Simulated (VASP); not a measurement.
# Gap of ZnWO4, level by level

Which functional reproduces the measured band gap of ZnWO4, and what does it cost? The levels: LDA, PBEsol, r2SCAN, TB-mBJ, LAK, HSE06, PBEsol + SOC and TB-mBJ + SOC. The start is a cell from a database of measured crystal structures.

Calculated with VASP 6.6.1; LDA; plane waves and PAW (Zn, W, O), in the first sound run; inputs show where later runs differ.

Experimental background.

For ZnWO4, wolframite (thin cleaved platelet of Czochralski crystal, 10-30 um thick, 300 K), “Optical absorption of divalent metal tungstates: Correlation between the band-gap energy and the cation ionic radius” (2008, arxiv:0807.2115) gives, by optical absorption: band gap (direct gap from absorption edge with Urbach fit (lower value of the …) 3.9 eV [Lower end of range, from Urbach-type absorption tail with excitonic effects; reflectance …].

### Step 1. The structure

It takes space group P2/c (No. 13, monoclinic). Conventional cell: a = 4.699 Å, b = 5.729 Å, c = 4.937 Å, α = 90.00°, β = 90.61°, γ = 90.00°. Nearest to Zn lie 6 O at 2.03 to 2.23 Å. Nearest to W lie 6 O at 1.80 to 2.14 Å. O has 2 W at 1.92 to 2.14 Å and 1 Zn at 2.03 Å nearest. Nearest to O lie 1 W at 1.80 Å and 2 Zn at 2.09 to 2.23 Å. Farther neighbours and most contacts between anions are not listed.

### Step 2. Bands with LDA, k 3×3×3

The mesh alone shows little of the dispersion and can miss band extrema, so KPOINTS_OPT adds a path through the symmetry points after the self-consistent cycle. LDA, the lowest rung, knows the local density alone.

File INCAR:

```
SYSTEM = ZnWO4
PREC = Accurate
ENCUT = 520
EDIFF = 1E-06
NELM = 100
ISMEAR = 0
SIGMA = 0.02
LREAL = .FALSE.
ALGO = Normal
GGA = CA
NBANDS = 70
LASPH = .TRUE.
LORBIT = 11
LWAVE = .FALSE.
LCHARG = .FALSE.
KPAR = 2
NCORE = 4
```

File POSCAR:

```
ZnWO4
1.0
    4.6986000000      0.0000000000      0.0000000000
    0.0000000000      5.7293000000      0.0000000000
   -0.0529884090      0.0000000000      4.9364156144
Zn W O
2 2 8
Direct
    0.5000000000      0.6840000000      0.2500000000
    0.5000000000      0.3160000000      0.7500000000
    0.0000000000      0.1825800000      0.2500000000
    0.0000000000      0.8174200000      0.7500000000
    0.2169000000      0.1051000000      0.9363000000
    0.7831000000      0.1051000000      0.5637000000
    0.7831000000      0.8949000000      0.0637000000
    0.2169000000      0.8949000000      0.4363000000
    0.2565000000      0.3777000000      0.3996000000
    0.7435000000      0.3777000000      0.1004000000
    0.7435000000      0.6223000000      0.6004000000
    0.2565000000      0.6223000000      0.8996000000
```

File KPOINTS:

```
Automatic mesh
0
Gamma
3 3 3
0 0 0
```

File KPOINTS_OPT:

```
Line mode
12
Line-mode
Reciprocal
  0.00000000   0.00000000   0.00000000 GAMMA
  0.00000000   0.00000000   0.50000000 Y

  0.00000000   0.00000000   0.50000000 Y
 -0.49494908   0.00000000   0.50558178 H

 -0.49494908   0.00000000   0.50558178 H
 -0.50000000   0.00000000   0.50000000 C

 -0.50000000   0.00000000   0.50000000 C
 -0.50000000   0.50000000   0.50000000 E

 -0.50000000   0.50000000   0.50000000 E
 -0.50505092   0.50000000   0.49441822 M1

 -0.50505092   0.50000000   0.49441822 M1
 -0.50000000   0.50000000   0.00000000 A

 -0.50000000   0.50000000   0.00000000 A
 -0.50000000   0.00000000   0.00000000 X

 -0.50000000   0.00000000   0.00000000 X
 -0.50505092   0.00000000   0.49441822 H1

 -0.49494908   0.50000000   0.50558178 M
  0.00000000   0.50000000   0.50000000 D

  0.00000000   0.50000000   0.50000000 D
  0.00000000   0.50000000   0.00000000 Z

  0.00000000   0.00000000   0.50000000 Y
  0.00000000   0.50000000   0.50000000 D
```

Potentials, in the order of the species: Zn, W and O (PBE family, release 64).

Command:

```sh
$ mpirun -np 8 vasp_std
```

Output:

```text
[banner, memory and clock lines left out]
running    8 mpi-ranks, on    1 nodes
 distrk:  each k-point on    4 cores,    2 groups
 distr:  one band on    4 cores,    1 groups

 POSCAR found type information on POSCAR ZnW O
 POSCAR found :  3 types and      12 ions
|                                                                             |
|               ----> ADVICE to this user running VASP <----                  |
|                                                                             |
|     You enforced a specific xc type in the INCAR file but a different       |
|     [... a line on the potential file left out ...]
|     I HOPE YOU KNOW WHAT YOU ARE DOING!                                     |
|                                                                             |

 LDA part: xc-table for (Slater(with rela. corr.)+CA(PZ))
 , standard interpolation
 POSCAR, INCAR and KPOINTS ok, starting setup
 FFT: planning ... GRIDC
 FFT: planning ... GRID_SOFT
 FFT: planning ... GRID
 WAVECAR not read
 entering main loop
       N       E                     dE             d eps       ncg     rms          rms(c)
DAV:   1     0.916323126452E+03    0.91632E+03   -0.37359E+04  1400   0.141E+03
DAV:   2     0.318781860367E+02   -0.88444E+03   -0.78869E+03  1456   0.410E+02
DAV:   3    -0.114116499563E+03   -0.14599E+03   -0.13996E+03  1554   0.160E+02
DAV:   4    -0.120636994651E+03   -0.65205E+01   -0.64714E+01  1626   0.372E+01
DAV:   5    -0.120686350750E+03   -0.49356E-01   -0.49330E-01  1624   0.349E+00    0.775E+01
DAV:   6    -0.102905277060E+03    0.17781E+02   -0.34567E+01  2068   0.567E+01    0.182E+01
DAV:   7    -0.102078416191E+03    0.82686E+00   -0.89908E+00  1722   0.183E+01    0.280E+01
DAV:   8    -0.101464264550E+03    0.61415E+00   -0.10939E+00  1744   0.975E+00    0.397E+00
DAV:   9    -0.101437589568E+03    0.26675E-01   -0.22081E-01  1982   0.673E+00    0.702E-01
DAV:  10    -0.101438515577E+03   -0.92601E-03   -0.41063E-02  1540   0.966E-01    0.652E-01
DAV:  11    -0.101438176352E+03    0.33922E-03   -0.15775E-03  1638   0.196E-01    0.199E-01
DAV:  12    -0.101437862873E+03    0.31348E-03   -0.10774E-03  1588   0.170E-01    0.478E-02
DAV:  13    -0.101437868680E+03   -0.58068E-05   -0.12726E-04  1604   0.509E-02    0.627E-02
DAV:  14    -0.101437865197E+03    0.34834E-05   -0.10207E-05  2068   0.275E-02    0.922E-03
DAV:  15    -0.101437865167E+03    0.29500E-07   -0.23533E-06  1042   0.140E-02
   1 F= -.10143787E+03 E0= -.10143787E+03  d E =-.259308E-28
 Start KPOINTS_OPT (optional k-point list driver)
k-point batch [1-10\132]
       N       E                     dE             ncg
DAV:   1     0.607182378355E+04   -0.22572E+03     1408
DAV:   2    -0.213553658111E+04   -0.82074E+04     1424
DAV:   3    -0.348724461221E+04   -0.13517E+04     1558
DAV:   4    -0.354856664184E+04   -0.61322E+02     1648
DAV:   5    -0.354909326791E+04   -0.52663E+00     1592
DAV:   6    -0.354909988755E+04   -0.66196E-02     1620
DAV:   7    -0.354910001437E+04   -0.12682E-03     1624
DAV:   8    -0.354910001724E+04   -0.28750E-05     1262
DAV:   9    -0.354910001738E+04   -0.14076E-06     1176
[...]
k-point batch [131-132\132]
       N       E                     dE             ncg
DAV:   1     0.163409053075E+05   -0.29315E+04      280
DAV:   2     0.146997648903E+05   -0.16411E+04      280
DAV:   3     0.144216885815E+05   -0.27808E+03      322
DAV:   4     0.144081519816E+05   -0.13537E+02      320
DAV:   5     0.144080389757E+05   -0.11301E+00      304
DAV:   6     0.144080377408E+05   -0.12349E-02      344
DAV:   7     0.144080377193E+05   -0.21459E-04      328
DAV:   8     0.144080377189E+05   -0.39137E-06      280
```

It took 2.3 min on 8 MPI ranks of AMD EPYC 7R43, shared host; peak memory 1.2 GiB.

The logs omit lines about the potential files and the build; timing stands in the text.

Parts of OUTCAR (step 2):

```text
ion  position               nearest neighbor table
   1  0.500  0.684  0.250-   7 2.03   8 2.03  11 2.09  12 2.09   9 2.23  10 2.23
   2  0.500  0.316  0.750-   5 2.03   6 2.03   9 2.09  10 2.09  11 2.23  12 2.23
   3  0.000  0.183  0.250-   9 1.80  10 1.80   5 1.92   6 1.92   7 2.14   8 2.14   4 3.24   4 3.24

  LATTYP: Found a simple monoclinic cell.
 ALAT       =     4.6986000000
 B/A-ratio  =     1.2193632146
 C/A-ratio  =     1.0506746690
 COS(beta)  =    -0.0107335688

 Subroutine GETGRP returns: Found  4 space group operations
 (whereof  2 operations were pure point group operations)

The static configuration has the point symmetry S_2 .
 The point group associated with its full space group is C_2h.

 Found     10 irreducible k-points:

   k-points           NKPTS =     10   k-points in BZ     NKDIM =     10   number of bands    NBANDS=     70

   dimension x,y,z NGX =    36 NGY =   48 NGZ =   40
   dimension x,y,z NGXF=    72 NGYF=   96 NGZF=   80

   ENCUT  =  520.0 eV  38.22 Ry    6.18 a.u.   8.74 10.65  9.18*2*pi/ulx,y,z

   NELECT =      84.0000    total number of electrons

 k-points in reciprocal lattice and weights: Automatic mesh
   0.00000000  0.00000000  0.00000000       0.037
   0.33333333  0.00000000  0.00000000       0.074
   0.00000000  0.33333333  0.00000000       0.074
   0.33333333  0.33333333  0.00000000       0.148
   0.00000000  0.00000000  0.33333333       0.074
   0.33333333  0.00000000  0.33333333       0.074
  -0.33333333  0.00000000  0.33333333       0.074
   0.00000000  0.33333333  0.33333333       0.148
   0.33333333  0.33333333  0.33333333       0.148
  -0.33333333  0.33333333  0.33333333       0.148

 average (electrostatic) potential at core
       1 -34.3631       2 -34.3631       3 -43.9838       4 -43.9838       5 -71.8929
       6 -71.8929       7 -71.8929       8 -71.8929       9 -72.1668      10 -72.1668
      11 -72.1668      12 -72.1668

 E-fermi :   1.6526

 k-point     1 :       0.0000    0.0000    0.0000
  band No.  band energies     occupation
    ...
     38       0.7182      2.00000
     39       0.8263      2.00000
     40       1.1662      2.00000
     41       1.2425      2.00000
     42       1.2850      2.00000
     43       4.7786      0.00000
     44       5.2246      0.00000
     45       5.2598      0.00000
     46       5.2672      0.00000
     47       5.9877      0.00000
    ...

 k-point     2 :       0.3333    0.0000    0.0000
  band No.  band energies     occupation
    ...
     38       0.6655      2.00000
     39       0.9462      2.00000
     40       0.9929      2.00000
     41       1.3512      2.00000
     42       1.3980      2.00000
     43       4.9673      0.00000
     44       5.0619      0.00000
     45       5.0965      0.00000
     46       5.3657      0.00000
     47       5.8900      0.00000
    ...

 k-point     3 :       0.0000    0.3333    0.0000
  band No.  band energies     occupation
    ...
     38       0.4840      2.00000
     39       0.9349      2.00000
     40       1.0018      2.00000
     41       1.0406      2.00000
     42       1.4897      2.00000
     43       4.4192      0.00000
     44       5.0596      0.00000
     45       5.4683      0.00000
     46       5.5387      0.00000
     47       6.0888      0.00000
    ...

  Total       -5.1062698     -4.9551884     -5.2227235      0.0000000      0.0000000      0.1457691
  in kB      -61.5648156    -59.7432714    -62.9688645      0.0000000      0.0000000      1.7574963
  external PRESSURE =     -61.4256505 kB  Pullay stress =       0.0000000 kB

  energy-cutoff  :      520.00
  volume of cell :      132.89
      direct lattice vectors                 reciprocal lattice vectors
     4.698600000  0.000000000  0.000000000     0.212829353  0.000000000  0.002284550
     0.000000000  5.729300000  0.000000000     0.000000000  0.174541392  0.000000000
    -0.052988409  0.000000000  4.936415614     0.000000000  0.000000000  0.202576136

 POSITION                                       TOTAL-FORCE (eV/Angst)
 -----------------------------------------------------------------------------------
      2.33605      3.91884      1.23410        -0.000000     -0.136620     -0.000000
      2.30956      1.81046      3.70231        -0.000000      0.136620     -0.000000
     -0.01325      1.04606      1.23410        -0.000000     -0.237287     -0.000000
     -0.03974      4.68324      3.70231        -0.000000      0.237287     -0.000000
      0.96951      0.60215      4.62197        -0.060313     -0.001462     -0.130085
      3.64960      0.60215      2.78266         0.060313     -0.001462      0.130085
      3.67610      5.12715      0.31445         0.060313      0.001462      0.130085
      0.99601      5.12715      2.15376        -0.060313      0.001462     -0.130085
      1.18402      2.16396      1.97259         0.222738      0.047483      0.194927
      3.48809      2.16396      0.49562        -0.222738      0.047483     -0.194927
      3.46159      3.56534      2.96382        -0.222738     -0.047483     -0.194927
      1.15752      3.56534      4.44080         0.222738     -0.047483      0.194927
 -----------------------------------------------------------------------------------
    total drift:                                0.000000     -0.000000      0.000000

  FREE ENERGIE OF THE ION-ELECTRON SYSTEM (eV)
  ---------------------------------------------------
  free  energy   TOTEN  =      -101.4378651673 eV

  energy  without entropy=     -101.4378651673  energy(sigma->0) =     -101.43786517

 total charge
# of ion       s       p       d       tot
------------------------------------------
    1        0.386   0.394   9.901  10.680
    2        0.386   0.394   9.901  10.680
    3        0.720   1.050   4.298   6.068
    4        0.720   1.050   4.298   6.068
    5        1.550   3.473   0.000   5.023
    6        1.550   3.473   0.000   5.023
    7        1.550   3.473   0.000   5.023
    8        1.550   3.473   0.000   5.023
    9        1.562   3.436   0.000   4.997
   10        1.562   3.436   0.000   4.997
   11        1.562   3.436   0.000   4.997
   12        1.562   3.436   0.000   4.997
--------------------------------------------------
tot         14.659  30.523  28.398  73.580

[... 3 further parts left out ...]
```

Spin-orbit coupling is off here; with elements this heavy it splits and shifts levels by tenths of an eV or more. The PAW data sets were made with PBE, though LDA sets exist; this is a small mismatch. At this level the cell is under a tension of 6.1 GPa, so at these settings it is away from equilibrium. The data set W keeps the semicore shell frozen, which is cheaper and a little less accurate.

This step gave:

```yaml
scf_cycles: 15
electrons: 84
bands: 70
irreducible_k_points: 10
symmetry_operations: 4
free_energy_toten: -101.4379 eV
fermi_energy: 1.653 eV
pressure: -6.143 GPa
metallic: no
least_gap_on_mesh_and_path: 2.762 eV
least_direct_gap_on_mesh_and_path: 2.762 eV
valence_top_at_k: 0, 0.5, 0
conduction_bottom_at_k: 0, 0.5, 0
least_direct_gap_at_k: 0, 0.5, 0
```

Electronic bands along the path, in eV, zero at the valence-band top; v1 is the highest filled band, c1 the lowest empty one:

```tsv
point	v4	v3	v2	v1	c1	c2	c3	c4
Γ	-0.71	-0.37	-0.29	-0.25	3.24	3.69	3.72	3.73
0.45 of the way	-0.67	-0.46	-0.27	-0.04	3.38	3.41	3.59	3.69
Y	-0.53	-0.53	-0.12	-0.12	3.29	3.29	3.72	3.72
0.55 of the way	-0.58	-0.51	-0.22	-0.17	3.16	3.67	3.69	3.90
H	-0.43	-0.43	-0.23	-0.22	3.54	3.57	3.82	3.84
0.45 of the way	-0.43	-0.43	-0.23	-0.22	3.55	3.56	3.82	3.83
C	-0.43	-0.43	-0.22	-0.22	3.56	3.56	3.83	3.83
0.55 of the way	-0.63	-0.63	-0.29	-0.29	3.59	3.59	3.78	3.78
E	-0.88	-0.88	-0.36	-0.36	3.54	3.54	3.80	3.80
0.55 of the way	-0.88	-0.87	-0.36	-0.35	3.53	3.55	3.80	3.81
M1	-0.89	-0.87	-0.36	-0.35	3.53	3.56	3.80	3.81
0.55 of the way	-0.84	-0.47	-0.35	-0.31	3.20	3.69	3.88	3.91
A	-0.68	-0.68	-0.46	-0.24	3.31	3.66	3.73	4.04
0.55 of the way	-0.63	-0.44	-0.43	-0.16	3.37	3.56	3.63	4.01
X	-0.43	-0.28	-0.21	-0.15	3.47	3.51	3.52	3.96
0.55 of the way	-0.57	-0.45	-0.23	-0.10	3.31	3.59	3.77	3.92
H1	-0.43	-0.43	-0.23	-0.22	3.54	3.57	3.82	3.84
jump to M	-0.89	-0.87	-0.36	-0.35	3.53	3.56	3.80	3.81
0.45 of the way	-0.76	-0.45	-0.24	-0.10	3.26	3.38	3.87	3.88
D	-0.63	-0.63	-0.28	-0.28	3.26	3.26	3.88	3.88
0.45 of the way	-0.79	-0.60	-0.30	-0.22	2.96	3.70	3.86	3.93
Z	-0.66	-0.53	-0.52	0.00	2.76	3.69	3.84	4.05
jump to Y	-0.53	-0.53	-0.12	-0.12	3.29	3.29	3.72	3.72
0.55 of the way	-0.58	-0.58	-0.18	-0.18	3.26	3.26	3.93	3.93
D	-0.63	-0.63	-0.28	-0.28	3.26	3.26	3.88	3.88
```

Of the projections kept (Zn, W, O), the largest for each band there; the rest of the weight can lie on other orbitals:

```tsv
point	v4	v3	v2	v1	c1	c2	c3	c4
Γ	O 0.84	O 0.76	O 0.97	O 0.91	W 0.65	W 0.71	W 0.68	W 0.69
Y	O 0.86	O 0.86	O 0.76	O 0.76	W 0.62	W 0.62	W 0.68	W 0.68
H	O 0.74	O 0.74	O 0.89	O 0.88	W 0.68	W 0.68	W 0.71	W 0.71
C	O 0.74	O 0.74	O 0.88	O 0.88	W 0.68	W 0.68	W 0.71	W 0.71
E	O 0.80	O 0.80	O 0.88	O 0.88	W 0.77	W 0.77	W 0.64	W 0.64
M1	O 0.78	O 0.80	O 0.88	O 0.88	W 0.77	W 0.76	W 0.64	W 0.64
```

Force by atom:

```tsv
atom	x (eV/Å)	y (eV/Å)	z (eV/Å)	size
Zn1	0.000	-0.137	0.000	0.137
Zn2	0.000	0.137	0.000	0.137
W3	0.000	-0.237	0.000	0.237
W4	0.000	0.237	0.000	0.237
O5	-0.060	-0.001	-0.130	0.143
O6	0.060	-0.001	0.130	0.143
O7	0.060	0.001	0.130	0.143
O8	-0.060	0.001	-0.130	0.143
O9	0.223	0.047	0.195	0.300
O10	-0.223	0.047	-0.195	0.300
O11	-0.223	-0.047	-0.195	0.300
O12	0.223	-0.047	0.195	0.300
```

The gap is 2.76 eV, direct.

(Continued in part 2 of 5.)

[Lines on the potential files, build, host, timing and source positions are cut from VASP's logs without a mark.]

[Logs are printed without paths, hosts, clocks, repeated set-up lines and the standing remarks that a program may print on its own settings, such as how far it seeks lower states.]

[Hosts, paths, dates, database ids (printed as entryN), source tags and the programs' standing remarks are cut or masked in the printed files.]

[A measured line is paired with the nearest computed mode of its activity, which favours agreement.]

[In band tables of VASP the shares of atoms and orbitals are scaled to a sum of 1 inside the atoms' spheres.]
